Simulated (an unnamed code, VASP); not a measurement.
# Ge3N4 in two plane-wave programs, part 2 of 2

One calculation is typed for both programs; each brings its own data sets and cutoff. How far apart do they land?  The structure shown is the end of the VASP relaxation below.

VASP 6.6.1 and the unnamed code.

So far: The starting structure; VASP: relaxation, PBE.

## Step 3: unnamed code: single point, PBE

Level of this step: the unnamed code beside VASP: Kohn-Sham DFT, plane waves, PBE (unnamed code).

The unnamed code runs on its default PAW (the set named soft_2) files.

The same cell, functional, mesh and smearing now go to the unnamed code, which takes its cutoff from its data sets.

input.yaml reads:

```yaml
crystal:
  lattice:
    - [8.05093149, 0.0, 0.0]
    - [-4.02546574, 6.97231119, 0.0]
    - [0.0, 0.0, 3.08352139]
  atoms:
    - { symbol: Ge, position: [0.16886369, 0.76240848, 0.25] }
    - { symbol: Ge, position: [0.40645521, 0.16886369, 0.75] }
    - { symbol: Ge, position: [0.76240848, 0.59354479, 0.75] }
    - { symbol: Ge, position: [0.23759152, 0.40645521, 0.25] }
    - { symbol: Ge, position: [0.59354479, 0.83113631, 0.25] }
    - { symbol: Ge, position: [0.83113631, 0.23759152, 0.75] }
    - { symbol: "N", position: [0.30437677, 0.32977645, 0.75] }
    - { symbol: "N", position: [0.32977645, 0.02539968, 0.25] }
    - { symbol: "N", position: [0.02539968, 0.69562323, 0.75] }
    - { symbol: "N", position: [0.97460032, 0.30437677, 0.25] }
    - { symbol: "N", position: [0.69562323, 0.67022355, 0.25] }
    - { symbol: "N", position: [0.67022355, 0.97460032, 0.75] }
    - { symbol: "N", position: [0.33333333, 0.66666667, 0.25] }
    - { symbol: "N", position: [0.66666667, 0.33333333, 0.75] }
hamiltonian:
  xc: pbe
  pseudopotentials: { kind: paw }
kpoints:
  mp_grid: { grid: [4, 4, 7] }
scf:
  occupations: { method: gaussian, width: 0.05 }
  n_extra_bands: 7
output:
  forces: true
  stress: true
  eigenvalues: true
```

The run is started by

```console
dft run input.yaml --threads 4 --pin off --max-ram 9216MiB --backend cpu --events-out ev --progress --plain --runs-dir out
```

Numbers of over 12 decimals in the logs are rounded to 6 here.

The log of the run:

```text
scf.n_extra_bands = 7 over 62 filled bands (N_el = 124.0): the run solves 69 bands
Engine: dft, x86_64-unknown-linux-gnu
Pseudopotentials: kind: paw
Pseudopotential: Ge, paw, valence charge 14, recommended cutoff 420 eV (normal), Ge.paw
Pseudopotential: N, paw, valence charge 5, recommended cutoff 420 eV (normal), N.paw
Functional definition: PBE
  parameter kappa = 0.804
  parameter beta = 0.066725
  exchange = pbe_x(kappa = kappa, mu = beta*pi^2/3)
  correlation = pbe_c(beta = beta)
Crystal: 14 atoms, lattice volume = 173.089 Å³
Basis set: ecut = 420 eV, 3377 PW (Γ), exchange–correlation on 108×108×48 points (8 copies of the dense FFT grid, shifted against one another)
Bands: 69, of which v1, the nominal top of the filled ones, is band 62 counted from 1 (61 counted from 0)
Symmetry: 12 space group operations
Space group: P63/m (ITA 176), of the structure as read, at distance tolerance 5.6e-5 Å
k-points: 16 of 112
Non-local potential: Ge, projectors of the file, l = 0: 2, l = 1: 2, l = 2: 3, l = 3: 1
Non-local potential: N, projectors of the file, l = 0: 2, l = 1: 2, l = 2: 1
PAW form: soft (Blöchl's): semilocal exchange-correlation on the pseudo side does not see the compensation charge
PAW one-centre angular grid: Ge, 590 points (default); XC on 64 Gauss nodes
PAW one-centre angular grid: N, 110 points (default); XC on 64 Gauss nodes
Initial density: superposition of atomic densities (neutral atoms: chi_scale 0, normalization atom), corrected by the library's trained network
Initial wavefunctions: pseudopotential atomic-orbital guess
Functional: x = pbe(κ = 0.804, μ = 0.219515), c = pbe(β = 0.066725)
SCF iter   1: F=—  HF=-28841.925057 eV  |F-HF|=—  |Δ(HF+E_count)|=         —  Δρ=2.20e-3  dr2=9.49e-3  ethr=1.77e-3  ⟨swp⟩=6.1  Hψ=4211  notcnv=0
preconditioner: auto → Resta (q_TF=auto, 2.581 Å⁻¹)  ε∞=3.4  [insulator: Δε(μ)=2.184 eV  Ē_g=20.322 eV  σ=0.050 eV  W_gap=1.00  n_scr=56 (ndim 8)  ℏωp=31.4 eV  f_vac=0.077  D(μ)=0.00/eV (n_scr^D=0)  ε∞_Penn≈3.4]
SCF iter   2: F=—  HF=-28841.917898 eV  |F-HF|=—  |Δ(HF+E_count)|=   7.16e-3  Δρ=1.06e-3  dr2=1.94e-3  ethr=7.65e-6  ⟨swp⟩=2.0  Hψ=2330  notcnv=0  defer=2
SCF iter   3: F=—  HF=-28841.918271 eV  |F-HF|=—  |Δ(HF+E_count)|=   3.73e-4  Δρ=4.26e-4  dr2=4.19e-4  ethr=1.56e-6  ⟨swp⟩=2.0  Hψ=2070  notcnv=0  defer=2
SCF iter   4: F=—  HF=-28841.918297 eV  |F-HF|=—  |Δ(HF+E_count)|=   2.67e-5  Δρ=1.44e-4  dr2=7.02e-5  ethr=3.38e-7  ⟨swp⟩=2.0  Hψ=1978  notcnv=0  defer=2
SCF iter   5: F=—  HF=-28841.918221 eV  |F-HF|=—  |Δ(HF+E_count)|=   7.66e-5  Δρ=7.19e-5  dr2=1.36e-5  ethr=5.66e-8  ⟨swp⟩=2.0  Hψ=1484  notcnv=0  defer=2
SCF iter   6: F=—  HF=-28841.918229 eV  |F-HF|=—  |Δ(HF+E_count)|=   8.04e-6  Δρ=4.35e-5  dr2=4.15e-6  ethr=1.10e-8  ⟨swp⟩=2.0  Hψ=1563  notcnv=0  defer=2
SCF iter   7: F=—  HF=-28841.918230 eV  |F-HF|=—  |Δ(HF+E_count)|=   1.23e-6  Δρ=1.43e-5  dr2=2.88e-7  ethr=3.35e-9  ⟨swp⟩=2.1  Hψ=1634  notcnv=0  defer=2
SCF iter   8: F=-28841.918231 eV  HF=-28841.918231 eV  |F-HF|=8.85e-8  |Δ(HF+E_count)|=   7.28e-7  Δρ=3.57e-6  dr2=2.41e-8  ethr=8.06e-11  ⟨swp⟩=9.9  Hψ=4556  notcnv=0
SCF 1 converged in 8 iterations: F = -28841.918231 eV  dr2 = 2.41e-8
  greatest PAW one-centre occupation: 0.999 electrons in one spin orbital (limit 2), on the Ge atom at site 5 (counted from 0), in its partial waves of l = 2
SCF converged after 8 iterations
Free energy (F): -28841.918231 eV
Harris-Foulkes:  -28841.918231 eV  (|F-HF|=8.85e-8)
Internal energy: -28841.918231 eV  (E = F + TS)
E sigma→0 (E₀):  -28841.918231 eV
Fermi energy:    9.957203 eV
--- Per-component energies (eV) ---
  E_band       = -802.783462
  E_kinetic    = 1728.869619
  E_local      = -16753.805904  (includes V_loc(G=0)·N_el)
  E_nonlocal   = 2909.340381
  E_hartree    = 7195.574332
  E_xc         = -931.903157
  E_vxc        = -997.395914  (∫ρ·V_xc dr)
  E_paw        = -13168.928711  (= ΣΔE_a)
  E_vpaw       = -2080.935000  (= ΣTr[D̂ρ^β])
  E_aug_tail   = 0.002263  (compensation charges beyond the density's cutoff)
  E_ewald      = -9821.067054
  E_smearing   = -0.000000  (= −TS)
  E_closure    = -0.000000  (closes the sum)
  Σ components = -28841.918231   (vs F -28841.918231, Δ=0.00e0)
--- Forces (eV/Å), atoms counted from 1 ---
  atom   1  Ge    -0.01016946     0.00492491    -0.00000000
  atom   2  Ge    -0.00934983    -0.00634456    -0.00000000
  atom   3  Ge    -0.00081963     0.01126947     0.00000000
  atom   4  Ge     0.00081963    -0.01126947    -0.00000000
  atom   5  Ge     0.00934983     0.00634456     0.00000000
  atom   6  Ge     0.01016946    -0.00492491     0.00000000
  atom   7  N      0.01602071     0.00256982     0.00000000
  atom   8  N      0.01023588    -0.01258943     0.00000000
  atom   9  N     -0.00578483    -0.01515925     0.00000000
  atom  10  N      0.00578483     0.01515925    -0.00000000
  atom  11  N     -0.01602071    -0.00256982     0.00000000
  atom  12  N     -0.01023588     0.01258943    -0.00000000
  atom  13  N     -0.00000000    -0.00000000    -0.00000000
  atom  14  N      0.00000000     0.00000000     0.00000000
  max |Σ_I F_I| component: 7.52e-18 eV/Å
--- Stress (GPa, compression-positive) ---
        5.295235       0.000000       0.000000
       -0.000000       5.295235       0.000000
        0.000000       0.000000       5.859807
  P = ⅓ Tr σ = 5.4834 GPa (54.834 kbar)
--- Band table (eV; the first three rows and the last of 16) ---
  k-point 0: bands = [... 58 lower, 8.0292, 8.4384, 8.6496, 8.8847, 11.0297, 12.3696, 12.3696, 12.5747, ... 3 higher]
  k-point 1: bands = [... 58 lower, 7.9722, 8.0133, 8.1034, 8.8252, 12.0225, 13.1608, 13.1608, 13.9425, ... 3 higher]
  k-point 2: bands = [... 58 lower, 7.7028, 7.8573, 7.8573, 8.6397, 13.4447, 13.4626, 13.4626, 14.8673, ... 3 higher]
  k-point 15: bands = [... 58 lower, 7.7380, 7.8308, 7.9070, 8.0739, 12.8004, 13.0936, 13.8523, 14.0821, ... 3 higher]
```

Elapsed: 2.3 s, on 4 threads of AMD EPYC 7R13 (Zen 3), shared host; peak memory 0.73 GiB.

The run ends at a pressure of 5.48 GPa, with forces up to 0.016 eV/Å.

## Step 4: Differences

Known differences besides the PAW data sets themselves: the cutoff is 420 eV in the unnamed code and 520 eV in VASP; VASP leaves aspherical gradient terms in its spheres out (LASPH is not set), the unnamed code keeps them. Total energies have different zeros and are not compared.

Compared:

```
              quantity  unnamed  VASP  difference
        pressure (GPa)    5.48   4.70       +0.78
gap on the k mesh (eV)   2.145  2.146      -0.001
```

At this near-relaxed geometry the largest component of a force difference is 9 meV/Å. The unnamed code's pressure holds a Pulay correction of 0.45 GPa; VASP's holds none.

## Step 5: unnamed code: single point, PBEsol

A single point gives forces, pressure and levels at one fixed geometry, so differences don't come from the geometry; what else differs is listed under the comparison.

input.yaml, as its differences from that of step 3:

```diff
@@ -21,3 +21,3 @@
 hamiltonian:
-  xc: pbe
+  xc: pbesol
   pseudopotentials: { kind: paw }
@@ -26,3 +26,3 @@
 scf:
-  occupations: { method: gaussian, width: 0.05 }
+  occupations: { method: gaussian, width: 0.01 }
   n_extra_bands: 7
```

The log of the run:

```text
[...]
Crystal: 14 atoms, lattice volume = 173.089 Å³
Basis set: ecut = 420 eV, 3377 PW (Γ), exchange–correlation on 108×108×48 points (8 copies of the dense FFT grid, shifted against one another)
Bands: 69, of which v1, the nominal top of the filled ones, is band 62 counted from 1 (61 counted from 0)
Symmetry: 12 space group operations
[...]
k-points: 16 of 112
[...]
k-point 0: bands = [... 58 lower, 7.8991, 8.3199, 8.5256, 8.7667, 10.8680, 12.1711, 12.1711, 12.3319, ... 3 higher]
  k-point 1: bands = [... 58 lower, 7.8378, 7.8810, 7.9656, 8.7091, 11.8636, 12.9700, 12.9700, 13.7242, ... 3 higher]
  k-point 2: bands = [... 58 lower, 7.5685, 7.7213, 7.7213, 8.5217, 13.2428, 13.2428, 13.2855, 14.6357, ... 3 higher]
  k-point 15: bands = [... 58 lower, 7.6029, 7.6972, 7.7769, 7.9458, 12.5801, 12.8748, 13.6323, 13.8597, ... 3 higher]
[key lines of the parts left out:]
SCF converged after 8 iterations
Free energy (F): -28550.931439 eV
Fermi energy:    9.817350 eV
P = ⅓ Tr σ = 0.2982 GPa (2.982 kbar)
```

Run time: 2.4 s. Hardware: 4 threads; peak memory 0.73 GiB.

The run ends at a pressure of 0.30 GPa, with forces up to 0.029 eV/Å.

## Step 6: VASP: single point, PBEsol

The same cell, functional, mesh and smearing now go to VASP, with its own data sets and cutoff.

INCAR reads:

```
SYSTEM = Ge3N4
PREC = Accurate
ENCUT = 520
EDIFF = 1E-07
NELM = 100
ISMEAR = 0
SIGMA = 0.01
LREAL = .FALSE.
ALGO = Normal
GGA = PS
NBANDS = 76
LORBIT = 11
LWAVE = .FALSE.
LCHARG = .FALSE.
KPAR = 8
```

POSCAR reads:

```
Ge3N4
1.0
    8.0509314900      0.0000000000      0.0000000000
   -4.0254657400      6.9723111900      0.0000000000
    0.0000000000      0.0000000000      3.0835213900
Ge N
6 8
Direct
    0.1688636900      0.7624084800      0.2500000000
    0.4064552100      0.1688636900      0.7500000000
    0.7624084800      0.5935447900      0.7500000000
    0.2375915200      0.4064552100      0.2500000000
    0.5935447900      0.8311363100      0.2500000000
    0.8311363100      0.2375915200      0.7500000000
    0.3043767700      0.3297764500      0.7500000000
    0.3297764500      0.0253996800      0.2500000000
    0.0253996800      0.6956232300      0.7500000000
    0.9746003200      0.3043767700      0.2500000000
    0.6956232300      0.6702235500      0.2500000000
    0.6702235500      0.9746003200      0.7500000000
    0.3333333300      0.6666666700      0.2500000000
    0.6666666700      0.3333333300      0.7500000000
```

KPOINTS reads:

```
Automatic mesh
0
Gamma
4 4 7
0 0 0
```

PAW data sets: Ge_d and N (PBE family, release 64).

The run is started by

```console
mpirun -np 8 vasp_std
```

The log of the run:

```text
[banner, memory and clock lines left out]
running    8 mpi-ranks, on    1 nodes
[...]
[... a notice as in an earlier step ...]

|                                                                             |
|               ----> ADVICE to this user running VASP <----                  |
|                                                                             |
|     You enforced a specific xc type in the INCAR file but a different       |
|     [... a line on the potential file left out ...]
|     I HOPE YOU KNOW WHAT YOU ARE DOING!                                     |
|                                                                             |

 LDA part: xc-table for (Slater+PW92), standard interpolation
 POSCAR, INCAR and KPOINTS ok, starting setup
[...]
entering main loop
       N       E                     dE             d eps       ncg     rms          rms(c)
DAV:   1     0.197085369799E+04    0.19709E+04   -0.51817E+04  3296   0.430E+03
DAV:   2     0.377409033555E+03   -0.15934E+04   -0.15011E+04  2432   0.120E+03
DAV:   3    -0.659851022936E+02   -0.44339E+03   -0.42409E+03  2684   0.307E+02
DAV:   4    -0.113305883156E+03   -0.47321E+02   -0.46495E+02  2836   0.116E+02
[...]
DAV:  14    -0.100819590601E+03   -0.70096E-05   -0.15300E-05  2824   0.167E-02    0.523E-03
DAV:  15    -0.100819590788E+03   -0.18702E-06   -0.22286E-06  3008   0.128E-02    0.254E-03
DAV:  16    -0.100819590714E+03    0.73320E-07   -0.79045E-07  2888   0.556E-03
   1 F= -.10081959E+03 E0= -.10081959E+03  d E =-.490759E-26
```

From OUTCAR (step 6):

```text
  Total       -0.3832104     -0.3832104     -0.3534935     -0.0000001      0.0000000      0.0000000
  in kB       -3.5471374     -3.5471374     -3.2720667     -0.0000005      0.0000000      0.0000000
  external PRESSURE =      -3.4554472 kB  Pullay stress =       0.0000000 kB

 POSITION                                       TOTAL-FORCE (eV/Angst)
 -----------------------------------------------------------------------------------
     -1.70954      5.31575      0.77088         0.035710     -0.001701      0.000000
      2.59259      1.17737      2.31264         0.019328      0.030075     -0.000000
      3.74880      4.13838      2.31264         0.016382     -0.031777     -0.000000
      0.27666      2.83393      0.77088        -0.016382      0.031777      0.000000
      1.43288      5.79494      0.77088        -0.019328     -0.030075      0.000000
      5.73500      1.65656      2.31264        -0.035710      0.001701      0.000000
      1.12301      2.29930      2.31264         0.001333      0.016959      0.000000
      2.55276      0.17709      0.77088         0.015354      0.007325     -0.000000
     -2.59572      4.85010      2.31264         0.014021     -0.009634      0.000000
      6.62118      2.12221      0.77088        -0.014021      0.009634     -0.000000
      2.90245      4.67301      0.77088        -0.001333     -0.016959     -0.000000
      1.47270      6.79522      2.31264        -0.015354     -0.007325      0.000000
     -0.00000      4.64821      0.77088         0.000000      0.000000      0.000000
      4.02547      2.32410      2.31264         0.000000      0.000000     -0.000000
 -----------------------------------------------------------------------------------
    total drift:                               -0.000000     -0.000000      0.000000

  FREE ENERGIE OF THE ION-ELECTRON SYSTEM (eV)
  ---------------------------------------------------
  free  energy   TOTEN  =      -100.8195907143 eV

  energy  without entropy=     -100.8195907143  energy(sigma->0) =     -100.81959071

[... 1 part as in an earlier step ...]

[... 2 further parts left out ...]
[key lines of the parts left out:]
E-fermi :   5.0656
```

The run ends at a pressure of -0.35 GPa, with forces up to 0.036 eV/Å.

## Step 7: Side by side

What differs besides the data sets and the points named for the pairs above, as far as they apply: the unnamed code makes its cores anew for this functional, VASP keeps those of its PBE data sets. Total energies have different zeros and are not compared.

Compared:

```
              quantity  unnamed  VASP  difference
        pressure (GPa)    0.30  -0.35       +0.64
gap on the k mesh (eV)   2.101  2.111      -0.010
```

At this near-relaxed geometry the largest component of a force difference is 9 meV/Å. The unnamed code's pressure holds a Pulay correction of 0.47 GPa; VASP's holds none.

## Step 8: Results

* difference in gap on the k mesh (single point, PBE): -0.0012 eV
* difference in pressure (single point, PBE): 0.78 GPa
* difference in gap on the k mesh (single point, PBEsol): -0.0095 eV
* difference in pressure (single point, PBEsol): 0.64 GPa

What this shows: The difference in pressure is 0.78 GPa (single point, PBE), within the 1 GPa picked in this series as the mark of a large difference. How closely two codes agree says nothing of how well the functional describes the real material.

[Lines on the potential files, build, host, timing and source positions are cut from VASP's logs without a mark.]

[Logs are printed without paths, hosts, clocks, repeated set-up lines and the standing remarks that a program may print on its own settings, such as how far it seeks lower states.]

[Hosts, paths, dates, database ids (printed as entryN), source tags and the programs' standing remarks are cut or masked in the printed files.]
